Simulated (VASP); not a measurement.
**Relaxed cell of BaSn2: a test of cutoff and mesh**

Aim: test the relaxed volume of BaSn2 against cutoff and mesh. The starting structure is a measured crystal structure from the Crystallography Open Database. The first relaxation on each setting starts from this cell expanded by 3 % in volume.

Program: VASP 6.6.1. Level of theory: Kohn-Sham DFT with plane waves and PAW; PBEsol. Results are calculated unless marked as measured.

## Step 1: Set-up

The structure is trigonal, space group P-3m1 (No. 164). The conventional cell has a = 4.652 Å, b = 4.652 Å, c = 5.546 Å, α = 90.00°, β = 90.00°, γ = 120.00°. Nearest to Ba lie 6 Sn at 3.47 Å. Nearest to Sn lie 3 Sn at 2.92 Å and 3 Ba at 3.47 Å. Farther neighbours are not listed.

Structure file:

```xyz
3
Lattice="4.6520 0.0000 0.0000 -2.3260 4.0288 0.0000 0.0000 0.0000 5.5460" Properties=species:S:1:pos:R:3 pbc="T T T"
Ba    0.0000    0.0000    2.7730
Sn    0.0000    2.6858    0.5716
Sn    2.3260    1.3429    4.9744
```

## Step 2: Reference relaxation

File INCAR:

```
SYSTEM = BaSn2
PREC = Accurate
ENCUT = 450
EDIFF = 1E-06
NELM = 100
ISMEAR = 1
SIGMA = 0.15
LREAL = .FALSE.
ALGO = Normal
GGA = PS
NBANDS = 25
LORBIT = 11
LWAVE = .FALSE.
LCHARG = .FALSE.
KPAR = 2
IBRION = 2
NSW = 50
ISIF = 3
EDIFFG = -0.004
```

File POSCAR:

```
BaSn2
1.0
    4.6980624016      0.0000000000      0.0000000000
   -2.3490312008      4.0686413883      0.0000000000
    0.0000000000      0.0000000000      5.6009144624
Ba Sn
1 2
Direct
    0.0000000000      0.0000000000      0.5000000000
    0.3333333333      0.6666666667      0.1030600000
    0.6666666667      0.3333333333      0.8969400000
```

File KPOINTS:

```
Automatic mesh
0
Gamma
10 10 6
0 0 0
```

The projector-augmented-wave data sets are Ba_sv and Sn_d (PBE family, release 64).

Run with:

```bash
$ mpirun -np 2 vasp_std
```

Log:

```text
[banner, memory and clock lines left out]
running    2 mpi-ranks, on    1 nodes
 distrk:  each k-point on    1 cores,    2 groups
 distr:  one band on    1 cores,    1 groups

 POSCAR found type information on POSCAR BaSn
 POSCAR found :  2 types and       3 ions
|                                                                             |
|               ----> ADVICE to this user running VASP <----                  |
|                                                                             |
|     You enforced a specific xc type in the INCAR file but a different       |
|     [... a line on the potential file left out ...]
|     I HOPE YOU KNOW WHAT YOU ARE DOING!                                     |
|                                                                             |

 LDA part: xc-table for (Slater+PW92), standard interpolation
 POSCAR, INCAR and KPOINTS ok, starting setup
 FFT: planning ... GRIDC
 FFT: planning ... GRID_SOFT
 FFT: planning ... GRID
 WAVECAR not read
 entering main loop
       N       E                     dE             d eps       ncg     rms          rms(c)
DAV:   1     0.337257296969E+03    0.33726E+03   -0.17705E+04  3633   0.176E+03
DAV:   2     0.288464721465E+02   -0.30841E+03   -0.30235E+03  3673   0.439E+02
DAV:   3    -0.111104363382E+02   -0.39957E+02   -0.39573E+02  5209   0.157E+02
DAV:   4    -0.125564189635E+02   -0.14460E+01   -0.14437E+01  4719   0.306E+01
DAV:   5    -0.126098330974E+02   -0.53414E-01   -0.53399E-01  5505   0.479E+00    0.431E+00
DAV:   6    -0.125140122839E+02    0.95821E-01   -0.12270E-01  4764   0.348E+00    0.245E+00
DAV:   7    -0.124842249596E+02    0.29787E-01   -0.13401E-01  4882   0.300E+00    0.366E-01
DAV:   8    -0.124842515365E+02   -0.26577E-04   -0.14550E-02  4534   0.944E-01    0.125E-01
DAV:   9    -0.124843324056E+02   -0.80869E-04   -0.93897E-04  4492   0.215E-01    0.466E-02
DAV:  10    -0.124843633512E+02   -0.30946E-04   -0.10483E-04  5161   0.726E-02    0.114E-02
DAV:  11    -0.124843630983E+02    0.25283E-06   -0.70323E-06  3545   0.162E-02
   1 F= -.12484363E+02 E0= -.12484436E+02  d E =-.124844E+02
[... from here on, the cycles between the ionic steps are left out ...]
   2 F= -.12493487E+02 E0= -.12493572E+02  d E =-.912422E-02
   3 F= -.12493659E+02 E0= -.12493734E+02  d E =-.929578E-02
   4 F= -.12494913E+02 E0= -.12495011E+02  d E =-.125387E-02
   5 F= -.12495969E+02 E0= -.12496121E+02  d E =-.231005E-02
   6 F= -.12496122E+02 E0= -.12496307E+02  d E =-.246322E-02
   7 F= -.12496126E+02 E0= -.12496316E+02  d E =-.246725E-02
   8 F= -.12496125E+02 E0= -.12496320E+02  d E =-.246596E-02
   9 F= -.12496129E+02 E0= -.12496317E+02  d E =-.366467E-05
  10 F= -.12496129E+02 E0= -.12496314E+02  d E =-.414480E-05
  11 F= -.12496129E+02 E0= -.12496314E+02  d E =-.271158E-06
  12 F= -.12496130E+02 E0= -.12496312E+02  d E =-.879798E-06
 curvature:  -0.59 expect dE=-0.516E-05 dE for cont linesearch -0.750E-06
 ZBRENT: increasing intervall
 opt :   0.2302  next Energy=   -12.496131 (dE=-0.197E-05)
 bond charge predicted
       N       E                     dE             d eps       ncg     rms          rms(c)
DAV:   1    -0.124961377147E+02   -0.69392E-05   -0.87625E-04  4205   0.195E-01    0.181E-02
DAV:   2    -0.124961333570E+02    0.43576E-05   -0.36428E-05  5394   0.714E-02    0.107E-02
DAV:   3    -0.124961297897E+02    0.35673E-05   -0.59295E-06  4492   0.343E-02    0.206E-03
DAV:   4    -0.124961300627E+02   -0.27304E-06   -0.24973E-06  2353   0.142E-02
  13 F= -.12496130E+02 E0= -.12496306E+02  d E =-.108019E-05
 curvature:  -0.86 expect dE=-0.651E-06 dE for cont linesearch -0.545E-06
 trial: gam= 0.00000 g(F)=  0.616E-06 g(S)=  0.143E-06 ort =-0.129E-04 (trialstep = 0.645E-01)
 search vector abs. value=  0.759E-06
 reached required accuracy - stopping structural energy minimisation
```

The job ended after 5.4 min (2 MPI ranks of AMD EPYC 9R14 (Zen 4), shared host; peak memory 0.59 GiB).

Lines that name or quote the potential files are left out of all logs, and their timing lines are given in words.

From OUTCAR (step 2):

```text
ion  position               nearest neighbor table
   1  0.000  0.000  0.500-   2 3.51   3 3.51   2 3.51   3 3.51   3 3.51   2 3.51
   2  0.333  0.667  0.103-   3 2.95   3 2.95   3 2.95   1 3.51   1 3.51   1 3.51
   3  0.667  0.333  0.897-   2 2.95   2 2.95   2 2.95   1 3.51   1 3.51   1 3.51

  LATTYP: Found a hexagonal cell.
 ALAT       =     4.6980624016
 C/A-ratio  =     1.1921754084

 Subroutine GETGRP returns: Found 12 space group operations
 (whereof 12 operations were pure point group operations)

The static configuration has the point symmetry D_3d.

 Found     72 irreducible k-points:

   k-points           NKPTS =     72   k-points in BZ     NKDIM =     72   number of bands    NBANDS=     25

   dimension x,y,z NGX =    36 NGY =   36 NGZ =   40
   dimension x,y,z NGXF=    72 NGYF=   72 NGZF=   80

   ENCUT  =  450.0 eV  33.07 Ry    5.75 a.u.   8.13  8.13  9.69*2*pi/ulx,y,z

   NELECT =      38.0000    total number of electrons

 k-points in reciprocal lattice and weights: Automatic mesh
   0.00000000  0.00000000  0.00000000       0.002
   0.10000000  0.00000000  0.00000000       0.010
   0.20000000  0.00000000  0.00000000       0.010
   0.30000000  0.00000000  0.00000000       0.010
   0.40000000  0.00000000  0.00000000       0.010
   0.50000000  0.00000000  0.00000000       0.005
   0.10000000  0.10000000  0.00000000       0.010
   0.20000000  0.10000000  0.00000000       0.020
   0.30000000  0.10000000  0.00000000       0.020
[...]
0.40000000  0.20000000  0.50000000       0.010
   0.30000000  0.30000000  0.50000000       0.010

 average (electrostatic) potential at core
       1 -35.0846       2-101.5532       3-101.5532

 E-fermi :   5.2086

 k-point     1 :       0.0000    0.0000    0.0000
  band No.  band energies     occupation
    ...
     15      -4.6027      2.00000
     16       1.3059      2.00000
     17       3.8311      2.00000
     18       3.8388      2.00000
     19       3.8388      2.00000
     20       5.4859     -0.02526
     21       7.3134     -0.00000
     22       7.3134     -0.00000
     23       7.8608     -0.00000
     24       8.0771     -0.00000
    ...

 k-point     2 :       0.1000    0.0000    0.0000
  band No.  band energies     occupation
    ...
     15      -4.4974      2.00000
     16       1.0215      2.00000
     17       3.6584      2.00000
     18       3.7805      2.00000
     19       3.9476      2.00000
     20       5.8236     -0.00000
     21       6.6499     -0.00000
     22       7.1842     -0.00000
     23       7.8934     -0.00000
     24       8.0906     -0.00000
    ...

 k-point     3 :       0.2000    0.0000    0.0000
  band No.  band energies     occupation
    ...
     15      -4.1953      2.00000
     16       0.3456      2.00000
     17       3.2673      2.00000
     18       3.6292      2.00000
     19       4.2334      2.00000
     20       5.8600     -0.00000
     21       6.6926     -0.00000
     22       6.9951     -0.00000
     23       7.3437     -0.00000
     24       8.1857     -0.00000
    ...

  Total        0.0012220      0.0012220     -0.0024324     -0.0000000     -0.0000000      0.0000000
  in kB        0.0188475      0.0188475     -0.0375172     -0.0000000     -0.0000000      0.0000000
  external PRESSURE =       0.0000593 kB  Pullay stress =       0.0000000 kB

  energy-cutoff  :      450.00
  volume of cell :      103.88
      direct lattice vectors                 reciprocal lattice vectors
     4.686892570 -0.000000000  0.000000000     0.213360982  0.123184020 -0.000000000
    -2.343446285  4.058968030  0.000000000     0.000000000  0.246368040 -0.000000000
    -0.000000000  0.000000000  5.460284320    -0.000000000 -0.000000000  0.183140646

 POSITION                                       TOTAL-FORCE (eV/Angst)
 -----------------------------------------------------------------------------------
     -2.34345      4.05897      2.73014         0.000000     -0.000000      0.000000
     -0.00000      2.70598      0.56932         0.000000     -0.000000     -0.002526
      2.34345      1.35299      4.89097        -0.000000      0.000000      0.002526
 -----------------------------------------------------------------------------------
    total drift:                               -0.000000      0.000000      0.000000

  FREE ENERGIE OF THE ION-ELECTRON SYSTEM (eV)
  ---------------------------------------------------
  free  energy   TOTEN  =       -12.4961300627 eV

  energy  without entropy=      -12.4966589662  energy(sigma->0) =      -12.49630636

 reached required accuracy - stopping structural energy minimisation

 total charge
# of ion       s       p       d       tot
------------------------------------------
    1        2.009   5.567   0.362   7.938
    2        1.195   1.170   9.951  12.316
    3        1.195   1.170   9.951  12.316
--------------------------------------------------
tot          4.400   7.907  20.264  32.570

[... 3 further parts left out ...]
```

CONTCAR:

```
BaSn2
   1.00000000000000
     4.6868925700522395   -0.0000000000000000    0.0000000000000000
    -2.3434462850261197    4.0589680304240208    0.0000000000000000
    -0.0000000000000000    0.0000000000000001    5.4602843197477293
  Ba              Sn
     1     2
Direct
     0.0000000000000000    1.0000000000000000    0.5000000000000000
     0.3333333332999970    0.6666666667000030    0.1042653119337404
     0.6666666667000030    0.3333333332999970    0.8957346880662594
```

Logs of long relaxations may skip ionic steps without a mark.

The PAW data sets were made with PBE, which is usual practice but a small mismatch for other functionals. The run keeps the 12 symmetry operations of its start, so it cannot find a distortion of lower symmetry.

The reference relaxation ends at 34.625 Å³ an atom.

## Step 3: Relaxation with a cutoff of 240 eV

Against step 2 the input has ENCUT = 240. This run starts from the cell of an earlier relaxation, which isn't shown; the restart sets up the plane waves anew.

Changes to INCAR since step 2:

```diff
@@ -2,3 +2,3 @@
 PREC = Accurate
-ENCUT = 450
+ENCUT = 240
 EDIFF = 1E-06
```

File POSCAR:

```
BaSn2
1.0
    4.6739214566      0.0000000000      0.0000000000
   -2.3369607283      4.0477347166      0.0000000000
    0.0000000000      0.0000000000      5.4551933089
Ba Sn
1 2
Direct
    0.0000000000      0.0000000000      0.5000000000
    0.3333333333      0.6666666667      0.1042753958
    0.6666666667      0.3333333333      0.8957246042
```

KPOINTS is that of step 2.

Run with:

```bash
$ mpirun -np 2 vasp_std
```

Log:

```text
[banner, memory and clock lines left out]
running    2 mpi-ranks, on    1 nodes
[...]
[... a notice as in an earlier step ...]

 LDA part: xc-table for (Slater+PW92), standard interpolation
 POSCAR, INCAR and KPOINTS ok, starting setup
[...]
entering main loop
       N       E                     dE             d eps       ncg     rms          rms(c)
DAV:   1     0.263203066431E+03    0.26320E+03   -0.13069E+04  3666   0.117E+03
DAV:   2     0.126559930046E+02   -0.25055E+03   -0.24620E+03  3936   0.330E+02
DAV:   3    -0.120019573580E+02   -0.24658E+02   -0.24390E+02  5421   0.115E+02
DAV:   4    -0.126182030622E+02   -0.61625E+00   -0.61560E+00  4665   0.182E+01
[...]
DAV:  11    -0.124985547239E+02   -0.15984E-05   -0.76550E-06  3822   0.186E-02    0.671E-03
DAV:  12    -0.124985537220E+02    0.10019E-05   -0.45316E-06  3785   0.127E-02    0.247E-03
DAV:  13    -0.124985535568E+02    0.16521E-06   -0.73017E-07  2046   0.499E-03
   1 F= -.12498554E+02 E0= -.12498707E+02  d E =-.124986E+02
[... from here on, the cycles between the ionic steps are left out ...]
   2 F= -.12498986E+02 E0= -.12499158E+02  d E =-.432802E-03
   3 F= -.12499055E+02 E0= -.12499221E+02  d E =-.501383E-03
   4 F= -.12499055E+02 E0= -.12499221E+02  d E =-.501053E-03
   5 F= -.12499133E+02 E0= -.12499309E+02  d E =-.786048E-04
   6 F= -.12499175E+02 E0= -.12499369E+02  d E =-.120597E-03
[...]
reached required accuracy - stopping structural energy minimisation
```

Elapsed: 60 s, on 2 MPI ranks; peak memory 0.3 GiB.

Parts of OUTCAR (step 3):

```text
  Total       -0.0086709     -0.0086709     -0.0006871      0.0000000      0.0000000      0.0000000
  in kB       -0.1354512     -0.1354512     -0.0107332      0.0000000      0.0000000      0.0000000
  external PRESSURE =      -0.0938785 kB  Pullay stress =       0.0000000 kB

 POSITION                                       TOTAL-FORCE (eV/Angst)
 -----------------------------------------------------------------------------------
     -2.33617      4.04637      2.71244         0.000000      0.000000      0.000000
     -0.00000      2.69758      0.56707        -0.000000     -0.000000      0.002807
      2.33617      1.34879      4.85782         0.000000      0.000000     -0.002807
 -----------------------------------------------------------------------------------
    total drift:                                0.000000     -0.000000     -0.000000

  FREE ENERGIE OF THE ION-ELECTRON SYSTEM (eV)
  ---------------------------------------------------
  free  energy   TOTEN  =       -12.4991752074 eV

  energy  without entropy=      -12.4997579109  energy(sigma->0) =      -12.49936944

[... 2 parts as in an earlier step ...]

[... 2 further parts left out ...]
[key lines of the parts left out:]
E-fermi :   5.3054
```

With a cutoff of 240 eV the cell ends at 34.188 Å³ an atom, -1.26 % from the reference.

## Step 4: Relaxation with a 5×5×4 mesh

Against step 2 the input has a 5×5×4 mesh. This run starts from the cell of an earlier relaxation, which isn't shown; the restart sets up the plane waves anew.

Changes to INCAR since step 3:

```diff
@@ -2,3 +2,3 @@
 PREC = Accurate
-ENCUT = 240
+ENCUT = 450
 EDIFF = 1E-06
```

File POSCAR:

```
BaSn2
1.0
    4.7155769056      0.0000000000      0.0000000000
   -2.3577884528      4.0838093937      0.0000000000
    0.0000000000      0.0000000000      5.3818041068
Ba Sn
1 2
Direct
    0.0000000000      0.0000000000      0.5000000000
    0.3333333333      0.6666666667      0.1010957457
    0.6666666667      0.3333333333      0.8989042543
```

File KPOINTS:

```
Automatic mesh
0
Gamma
5 5 4
0 0 0
```

Run with:

```bash
$ mpirun -np 2 vasp_std
```

Log:

```text
[... set-up lines as in an earlier step ...]
 entering main loop
       N       E                     dE             d eps       ncg     rms          rms(c)
DAV:   1     0.339330158293E+03    0.33933E+03   -0.17631E+04   866   0.180E+03
DAV:   2     0.279592452432E+02   -0.31137E+03   -0.30511E+03   898   0.442E+02
DAV:   3    -0.112423354400E+02   -0.39202E+02   -0.38991E+02  1256   0.156E+02
DAV:   4    -0.125869276536E+02   -0.13446E+01   -0.13432E+01  1122   0.301E+01
[...]
DAV:  11    -0.124997077867E+02   -0.17685E-05   -0.57841E-06   848   0.158E-02    0.680E-03
DAV:  12    -0.124997065852E+02    0.12016E-05   -0.55111E-06   952   0.148E-02    0.216E-03
DAV:  13    -0.124997064681E+02    0.11707E-06   -0.61003E-07   485   0.558E-03
   1 F= -.12499706E+02 E0= -.12499053E+02  d E =-.124997E+02
[...]
reached required accuracy - stopping structural energy minimisation
```

Elapsed: 19 s, on 2 MPI ranks; peak memory 0.4 GiB.

OUTCAR, selected parts (step 4):

```text
  Total        0.0096647      0.0096647     -0.0030601     -0.0000000      0.0000000      0.0000000
  in kB        0.1494062      0.1494062     -0.0473057     -0.0000000      0.0000000      0.0000000
  external PRESSURE =       0.0838356 kB  Pullay stress =       0.0000000 kB

 POSITION                                       TOTAL-FORCE (eV/Angst)
 -----------------------------------------------------------------------------------
      0.00000      0.00000      2.69090        -0.000000      0.000000      0.000000
     -0.00000      2.72254      0.54408         0.000000      0.000000      0.000543
      2.35779      1.36127      4.83773         0.000000      0.000000     -0.000543
 -----------------------------------------------------------------------------------
    total drift:                                0.000000     -0.000000      0.000000

  FREE ENERGIE OF THE ION-ELECTRON SYSTEM (eV)
  ---------------------------------------------------
  free  energy   TOTEN  =       -12.4997064681 eV

  energy  without entropy=      -12.4977472883  energy(sigma->0) =      -12.49905341

[... 1 part as in an earlier step ...]

[... 3 further parts left out ...]
[key lines of the parts left out:]
E-fermi :   5.2723
```

With a 5×5×4 mesh the cell ends at 34.547 Å³ an atom, -0.23 % from the reference, a by +0.6 % and c by -1.4 %.

[end of part 1 of 2]

[Lines on the potential files, build, host, timing and source positions are cut from VASP's logs without a mark.]

[Logs are printed without paths, hosts, clocks, repeated set-up lines and the standing remarks that a program may print on its own settings, such as how far it seeks lower states.]

[Hosts, paths, dates, database ids (printed as entryN), source tags and the programs' standing remarks are cut or masked in the printed files.]
